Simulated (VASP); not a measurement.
# CdSe (F-43m) in VASP: further runs

One crystal, CdSe, is run at these levels: PBEsol; tasks: single point, relaxation of cell and atoms.

Program: VASP 6.6.1. These are calculated values, not measurements. Logs are shortened: lines on timing, memory, paths and dates and some standing lists are left out, and cuts for length are marked.

## 1. The crystal as given

Symmetry: F-43m, No. 216, cubic system. Conventional cell: a = 6.083 Å, b = 6.083 Å, c = 6.083 Å, α = 90.00°, β = 90.00°, γ = 90.00°. Cd (site symmetry -43m) has 4 Se at 2.63 Å as nearest neighbours. Se (site symmetry -43m) has 4 Cd at 2.63 Å as nearest neighbours.

Measurements of this composition are mostly on another form, of space group No. 186.

## 2. Single point, PBEsol

Input file INCAR:

```
ALGO     = Normal         # electronic algorithm
EDIFF    = 1E-6           # SCF threshold, eV
ENCUT    = 520            # plane-wave cutoff, eV
GGA      = PS             # functional
ISIF     = 2              # what is computed and relaxed
ISMEAR   = 0              # smearing method
LASPH    = True           # aspherical terms in the spheres
LCHARG   = False          # write CHGCAR
LREAL    = False          # projectors in reciprocal space
LWAVE    = False          # write WAVECAR
NBANDS   = 16             # bands
NELM     = 80             # most SCF steps
PREC     = Accurate       # precision mode
SIGMA    = 0.01           # smearing width, eV
```

Input file KPOINTS:

```
k-points
0
Gamma
  6 6 6
```

Input file POSCAR:

```
CdSe
1.0
    0.0000000000      3.0413394547      3.0413394547
    3.0413394547      0.0000000000      3.0413394547
    3.0413394547      3.0413394547      0.0000000000
Cd Se
1 1
Direct
    0.0000000000      0.0000000000      0.0000000000
    0.7500000000      0.7500000000      0.7500000000
```

Potentials or basis: VASP PAW PBE potentials, release 64 (Cd, Se).

Started as:

```
cat potpaw_PBE.64/Cd/POTCAR potpaw_PBE.64/Se/POTCAR > POTCAR
mpirun -np 1 vasp_std > vasp.out
```

OUTCAR:

```text
EDIFF = 1E-6
   ENCUT = 520
   GGA = PS
   ISIF = 2
   ISMEAR = 0
   LASPH = True
   LREAL = False
   NELM = 80
   PREC = Accurate

 ion  position               nearest neighbor table
   1  0.000  0.000  0.000-   2 2.63   2 2.63   2 2.63   2 2.63
   2  0.750  0.750  0.750-   1 2.63   1 2.63   1 2.63   1 2.63

  LATTYP: Found a face centered cubic cell.
 ALAT       =     6.0826789094

  Lattice vectors:

 A1 = (   0.0000000000,   3.0413394547,   3.0413394547)
 A2 = (   3.0413394547,   0.0000000000,   3.0413394547)
 A3 = (   3.0413394547,   3.0413394547,   0.0000000000)

Analysis of symmetry for initial positions (statically):
=====================================================================
 Subroutine PRICEL returns:
 Original cell was already a primitive cell.

 Routine SETGRP: Setting up the symmetry group for a
 face centered cubic supercell.

 Subroutine GETGRP returns: Found 24 space group operations
 (whereof 24 operations were pure point group operations)
 out of a pool of 48 trial point group operations.

The static configuration has the point symmetry T_d .

Analysis of symmetry for dynamics (positions and initial velocities):
=====================================================================
 Subroutine PRICEL returns:
 Original cell was already a primitive cell.

 Routine SETGRP: Setting up the symmetry group for a
 face centered cubic supercell.

 Subroutine GETGRP returns: Found 24 space group operations
 (whereof 24 operations were pure point group operations)
 out of a pool of 48 trial point group operations.

The dynamic configuration has the point symmetry T_d .

 Subroutine INISYM returns: Found 24 space group operations
 (whereof 24 operations are pure point group operations),
 and found     1 'primitive' translations

----------------------------------------------------------------------------------------

                                     Primitive cell

  volume of cell :      56.2632

  direct lattice vectors                    reciprocal lattice vectors
     0.000000000  3.041339455  3.041339455    -0.164401247  0.164401247  0.164401247
     3.041339455  0.000000000  3.041339455     0.164401247 -0.164401247  0.164401247
     3.041339455  3.041339455  0.000000000     0.164401247  0.164401247 -0.164401247

  length of vectors
     4.301103505  4.301103505  4.301103505     0.284751313  0.284751313  0.284751313

  position of ions in fractional coordinates (direct lattice)
     0.000000000  0.000000000  0.000000000
     0.750000000  0.750000000  0.750000000

  ion indices of the primitive-cell ions
   primitive index   ion index
                 1           1
                 2           2

----------------------------------------------------------------------------------------

 KPOINTS: k-points

Automatic generation of k-mesh.
 Grid dimensions read from file:
 generate k-points for:    6    6    6

 Generating k-lattice:

  Cartesian coordinates                     Fractional coordinates (reciprocal lattice)
    -0.027400208  0.027400208  0.027400208     0.166666667  0.000000000  0.000000000
     0.027400208 -0.027400208  0.027400208     0.000000000  0.166666667  0.000000000
     0.027400208  0.027400208 -0.027400208     0.000000000  0.000000000  0.166666667

  Length of vectors
     0.047458552  0.047458552  0.047458552

  Shift w.r.t. Gamma in fractional coordinates (k-lattice)
     0.000000000  0.000000000  0.000000000

 Subroutine IBZKPT returns following result:
 ===========================================

 Found     16 irreducible k-points:

 Following reciprocal coordinates:
            Coordinates               Weight
  0.000000  0.000000  0.000000      1.000000
  0.166667  0.000000  0.000000      8.000000
  0.333333  0.000000  0.000000      8.000000
  0.500000  0.000000  0.000000      4.000000
  0.166667  0.166667  0.000000      6.000000
  0.333333  0.166667  0.000000     24.000000
[... 8 lines left out ...]
 -0.333333  0.333333  0.166667     24.000000
 -0.333333  0.500000  0.166667     12.000000
   k-points           NKPTS =     16   k-points in BZ     NKDIM =     16   number of bands    NBANDS=     16
   number of dos      NEDOS =    301   number of ions     NIONS =      2
   total plane-waves  NPLWV =  32768
   dimension x,y,z NGX =    32 NGY =   32 NGZ =   32
   dimension x,y,z NGXF=    64 NGYF=   64 NGZF=   64
   ions per type =               1   1
   NGX,Y,Z   is equivalent  to a cutoff of  12.37, 12.37, 12.37 a.u.
   NGXF,Y,Z  is equivalent  to a cutoff of  24.74, 24.74, 24.74 a.u.
 SYSTEM =  unknown system
   PREC   = accura    normal or accurate (medium, high low for compatibility)
   ISTART =      0    job   : 0-new  1-cont  2-samecut
   ICHARG =      2    charge: 1-file 2-atom 10-const
   ISPIN  =      1    spin polarized calculation?
   LNONCOLLINEAR =      F non collinear calculations
   LSORBIT =      F    spin-orbit coupling
   LASPH  =      T    aspherical Exc in radial PAW
   ENCUT  =  520.0 eV  38.22 Ry    6.18 a.u.   8.00  8.00  8.00*2*pi/ulx,y,z
   NELM   =     80;   NELMIN=  2; NELMDL= -5     # of ELM steps
   EDIFF  = 0.1E-05   stopping-criterion for ELM
   LREAL  =      F    real-space projection
   EDIFFG = 0.1E-04   stopping-criterion for IOM
   NSW    =      0    number of steps for IOM
   IBRION =     -1    ionic relax: 0-MD 1-quasi-New 2-CG
   NFREE  =      0    steps in history (QN), initial steepest desc. (CG)
   ISIF   =      2    stress and relaxation
   ISYM   =      2    0-nonsym 1-usesym 2-fastsym
   POTIM  = 0.5000    time-step for ionic-motion
   TEBEG  =    0.0;   TEEND  =   0.0 temperature during run
   PSTRESS=    0.0 pullay stress
   NELECT =      18.0000    total number of electrons
   NUPDOWN=      -1.0000    fix difference up-down
   EMIN   =  10.00;   EMAX   =-10.00  energy-range for DOS
   EFERMI =   0.00;   METHOD = LEGACY
   ISMEAR =     0;   SIGMA  =   0.01  broadening in eV -4-tet -1-fermi 0-gaus
   EFERMI_NEDOS =   21; number of points for ismear=-14 and -15
   IALGO  =     38    algorithm
   IMIX   =      4    mixing-type and parameters
     AMIX     =   0.40;   BMIX     =  1.00
     AMIX_MAG =   1.60;   BMIX_MAG =  1.00
  volume/ion in A,a.u.               =      28.13       189.84
  Fermi-wavevector in a.u.,A,eV,Ry     =   1.119672  2.115873 17.057149  1.253665
  Thomas-Fermi vector in A             =   2.256313
   LORBIT       =      0    0 simple, 1 ext, 2 COOP (PROOUT), +10 PAW based schemes
   GGA     = PS    functional components
   LHFCALC =     F    Hartree Fock is set to
   AEXX    =    0.0000 exact exchange contribution
   IVDW    =     0    specifies the selected vdW correction
   LEPSILON=     F    determine dielectric tensor
   LRPA    =     F    only Hartree local field effects (RPA)
 non-spin polarized calculation
 Gauss-broadening in eV      SIGMA  =   0.01
  energy-cutoff  :      520.00
  volume of cell :       56.26
 maximum number of plane-waves:      1527
   NGX = 15   NGY = 15   NGZ = 15

 number of electron      18.0000002 magnetization

 Free energy of the ion-electron system (eV)
  ---------------------------------------------------
  ext. energy  EPLUGINS =         0.00000000
  ---------------------------------------------------
  free energy    TOTEN  =        -6.17251409 eV

  energy without entropy =       -6.17251409  energy(sigma->0) =       -6.17251409

 E-fermi :   0.9354     XC(G=0):  -9.0972

 val. band max:        0.8147504408   @ k =   0.0000   0.0000   0.0000
 cond. band min:       1.2949139220   @ k =   0.0000   0.0000   0.0000
 fundamental gap:      0.4801634812
 Fermi energy:         0.9354266688

 k-point     1 :       0.0000    0.0000    0.0000
  band No.  band energies     occupation
      1     -11.8079      2.00000
      2      -7.1014      2.00000
      3      -7.1014      2.00000
      4      -7.1014      2.00000
      5      -6.7205      2.00000
      6      -6.7205      2.00000
[... 8 lines left out ...]
     15      11.8773      0.00000
     16      11.8773      0.00000

 k-point     2 :       0.1667    0.0000    0.0000
  band No.  band energies     occupation
      1     -11.7144      2.00000
      2      -7.0721      2.00000
      3      -7.0721      2.00000
      4      -7.0149      2.00000
      5      -6.7215      2.00000
      6      -6.7215      2.00000
[... 8 lines left out ...]
     15      10.8628      0.00000
     16      11.1623      0.00000

 k-point     3 :       0.3333    0.0000    0.0000
  band No.  band energies     occupation
      1     -11.5238      2.00000
      2      -7.0235      2.00000
      3      -7.0235      2.00000
      4      -6.7132      2.00000
      5      -6.7106      2.00000
      6      -6.7106      2.00000
[... 8 lines left out ...]
     15      11.2968      0.00000
     16      11.2968      0.00000

 k-point     4 :       0.5000    0.0000    0.0000
  band No.  band energies     occupation
      1     -11.4275      2.00000
      2      -7.0061      2.00000
      3      -7.0061      2.00000
      4      -6.6967      2.00000
      5      -6.6967      2.00000
      6      -6.4272      2.00000
[... 8 lines left out ...]
     15      12.8908      0.00000
     16      12.8908      0.00000
[... 172 lines left out ...]
 k-point    14 :       0.5000    0.3333    0.1667
  band No.  band energies     occupation
      1     -11.4007      2.00000
      2      -6.9534      2.00000
      3      -6.9455      2.00000
      4      -6.7918      2.00000
      5      -6.6939      2.00000
      6      -6.4860      2.00000
[... 8 lines left out ...]
     15      12.8602      0.00000
     16      13.8662      0.00000

 k-point    15 :      -0.3333    0.3333    0.1667
  band No.  band energies     occupation
      1     -11.3386      2.00000
      2      -6.9471      2.00000
      3      -6.9183      2.00000
      4      -6.7537      2.00000
      5      -6.7098      2.00000
      6      -6.2908      2.00000
[... 8 lines left out ...]
     15      12.6056      0.00000
     16      13.7889      0.00000

 k-point    16 :      -0.3333    0.5000    0.1667
  band No.  band energies     occupation
      1     -11.3084      2.00000
      2      -6.9138      2.00000
      3      -6.8909      2.00000
      4      -6.7858      2.00000
      5      -6.6927      2.00000
      6      -6.2649      2.00000
[... 8 lines left out ...]
     15      13.5355      0.00000
     16      13.7288      0.00000

------------------------ aborting loop because EDIFF is reached ----------------------------------------

  FORCE on cell =-STRESS in cart. coord.  units (eV):
  Direction    XX          YY          ZZ          XY          YZ          ZX
  --------------------------------------------------------------------------------------
  -------------------------------------------------------------------------------------
  Total        0.1142231      0.1142231      0.1142231     -0.0000000      0.0000000      0.0000000
  in kB        3.2526674      3.2526674      3.2526674     -0.0000000      0.0000000      0.0000000
  external PRESSURE =       3.2526674 kB  Pullay stress =       0.0000000 kB

 VOLUME and BASIS-vectors are now :
 -----------------------------------------------------------------------------
  energy-cutoff  :      520.00
  volume of cell :       56.26
      direct lattice vectors                 reciprocal lattice vectors
     0.000000000  3.041339455  3.041339455    -0.164401247  0.164401247  0.164401247
     3.041339455  0.000000000  3.041339455     0.164401247 -0.164401247  0.164401247
     3.041339455  3.041339455  0.000000000     0.164401247  0.164401247 -0.164401247

 POSITION                                       TOTAL-FORCE (eV/Angst)
 -----------------------------------------------------------------------------------
      0.00000      0.00000      0.00000         0.000000      0.000000      0.000000
      4.56201      4.56201      4.56201        -0.000000     -0.000000     -0.000000
 -----------------------------------------------------------------------------------
    total drift:                                0.000000      0.000000      0.000000

  FREE ENERGIE OF THE ION-ELECTRON SYSTEM (eV)
  ---------------------------------------------------
  free  energy   TOTEN  =        -6.1725140900 eV

  energy  without entropy=       -6.1725140900  energy(sigma->0) =       -6.17251409
```

Run time: 5.2 s. Hardware: 1 thread of Intel Xeon 6975P-C (Granite Rapids), shared host; peak memory 0.18 GiB.

Results:

```yaml
Free_energy: -6.1725 eV
Pressure: 0.3 GPa
Band_gap_on_the_k_mesh: 0.48 eV, direct
```

Levels at points of the mesh, in eV from the valence-band top:
| k point | band 5 | band 6 | band 7 | band 8 | band 9 | band 10 | band 11 | band 12 | band 13 | band 14 |
| --- | --- | --- | --- | --- | --- | --- | --- | --- | --- | --- |
| (0.00, 0.00, 0.00) | -7.54 | -7.54 | 0.00 | 0.00 | 0.00 | 0.48 | 5.85 | 5.85 | 5.85 | 9.59 |
| (0.50, 0.00, 0.00) | -7.51 | -7.24 | -4.45 | -0.76 | -0.76 | 2.29 | 6.36 | 6.36 | 7.28 | 9.87 |
| (0.50, 0.50, 0.00) | -7.48 | -7.18 | -4.13 | -1.88 | -1.88 | 3.00 | 3.67 | 8.98 | 10.12 | 10.12 |

Caveat: the PAW data sets were made with another functional, which shifts forces and pressure a little. A hybrid or GW would open this gap; PBEsol tends to underestimate it.

## 3. Relaxation of cell and atoms, PBEsol

This run uses another cell than the first one, of 27.68 Å³/atom, 0.984 times its volume.

Input file INCAR:

```
PREC = Accurate ; ENCUT = 600
EDIFF = 1E-7 ; ISMEAR = 0
SIGMA = 0.01 ; LREAL = F
LASPH = T ; NELM = 80
ALGO = Normal ; ISIF = 3
LWAVE = F ; LCHARG = F
GGA = PS ; IBRION = 2
NSW = 60 ; EDIFFG = -0.02
```

Input file KPOINTS:

```
regular mesh
0
Gamma
  6 6 6
```

Input file POSCAR:

```
CdSe
1.0
    0.0000000000      3.0250000000      3.0250000000
    3.0250000000      0.0000000000      3.0250000000
    3.0250000000      3.0250000000      0.0000000000
Cd Se
1 1
Direct
    0.0000000000      0.0000000000      0.0000000000
    0.7500000000      0.7500000000      0.7500000000
```

Potentials or basis: VASP PAW PBE potentials, release 64 (Cd, Se).

Started as:

```
cat potpaw_PBE.64/Cd/POTCAR potpaw_PBE.64/Se/POTCAR > POTCAR
mpirun -np 1 vasp_std > vasp.out
```

It took 16 s on 1 thread of Intel Xeon 6975P-C (Granite Rapids), shared host; peak memory 0.21 GiB.

It converged, with:

```yaml
Free_energy: -6.1725 eV
Relaxed_volume: 28.28 Å³/atom
Relaxed_cell: a = 4.309 Å, b = 4.309 Å, c = 4.309 Å, α = 60.00°, β = 60.00°, γ = 60.00°
Space_group_after_relaxing_to_0.05_Å: F-43m (No. 216)
Energy_gained_by_relaxing: 2.2 meV/atom
Ionic_steps: 3
Pressure_after_relaxing: 0.0 GPa
Band_gap_on_the_k_mesh: 0.47 eV, direct
```

The path:
| step | energy change (eV) | largest force (eV/Å) | pressure (GPa) | volume (Å³) |
| --- | --- | --- | --- | --- |
| 1 | 0.0000 | 0.0000 | 1.18 | 55.36 |
| 2 | -0.0038 | 0.0000 | -0.40 | 57.00 |
| 3 | -0.0043 | 0.0000 | 0.01 | 56.56 |

Final structure:
```cif
data_structure
_symmetry_space_group_name_H-M 'P 1'
_symmetry_Int_Tables_number 1
_cell_length_a 4.3087
_cell_length_b 4.3087
_cell_length_c 4.3087
_cell_angle_alpha 60.000
_cell_angle_beta 60.000
_cell_angle_gamma 60.000
_cell_volume 56.56
loop_
_atom_site_label
_atom_site_type_symbol
_atom_site_fract_x
_atom_site_fract_y
_atom_site_fract_z
_atom_site_occupancy
Cd1 Cd 0.00000 0.00000 0.00000 1
Se1 Se 0.75000 0.75000 0.75000 1
```

Levels at points of the mesh, in eV from the valence-band top:
```tsv
k point	band 6	band 7	band 8	band 9	band 10	band 11	band 12	band 13
(0.00, 0.00, 0.00)	-7.52	0.00	0.00	0.00	0.47	5.85	5.85	5.85
(0.50, 0.00, 0.00)	-7.23	-4.42	-0.75	-0.75	2.28	6.36	6.36	7.27
(0.50, 0.50, 0.00)	-7.17	-4.11	-1.86	-1.86	3.01	3.67	8.95	10.09
```

Caveat: the PAW data sets were made with another functional, which shifts forces and pressure a little.
